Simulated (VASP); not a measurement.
Cu2WSe4: equation of state with PBE

The system is Cu2WSe4.

```xyz
7
Lattice="-2.7801 2.7801 5.6068 2.7801 -2.7801 5.6068 2.7801 2.7801 -5.6068" Properties=species:S:1:pos:R:3 pbc="T T T"
W     0.0000    0.0000    0.0000
Se    1.3468    1.3468   -1.4028
Se    1.4332    1.4332    4.2039
Se    1.4332   -1.4332    7.0096
Se   -1.4332    1.4332    7.0096
Cu    0.0000    2.7801    0.0000
Cu    2.7801    0.0000    0.0000
```

The cell comes from a database or a generator and needn't be the stable form of this composition.

- Program: VASP 6.6.1
- Task: equation of state
- Functional: PBE
- Potentials or basis: VASP PAW PBE potentials, release 64 (W_sv, Se, Cu)
- Cutoff: 520 eV
- k mesh: 7 × 7 × 7
- Occupations: fermi-dirac, width 0.05 eV
- Spin: no spin polarisation
- Further INCAR settings: ALGO = Normal; EDIFF = 1e-07; NBANDS = 39

| Property | Result |
| --- | --- |
| Equilibrium volume | 25.50 Å³/atom |
| Bulk modulus at fixed shape and positions | 74 GPa |
| Pressure derivative of the bulk modulus | 4.5 |

Energy against volume, from the lowest point:
```tsv
volume (Å³/atom)	energy (meV/atom)
23.276	52.37
23.771	30.19
24.266	14.50
24.762	4.63
25.257	0.00
25.752	0.07
26.247	4.36
```

All runs of the series together: 47 min on 1 thread of AMD EPYC 9R14 (Zen 4) (shared host).

Caveat: the cell was scaled at fixed shape and fractional positions, which overstates the stiffness of a crystal with free parameters, most of all of layers and chains; the run has no spin polarisation. The run has no spin-orbit coupling, so splittings on W are missing.
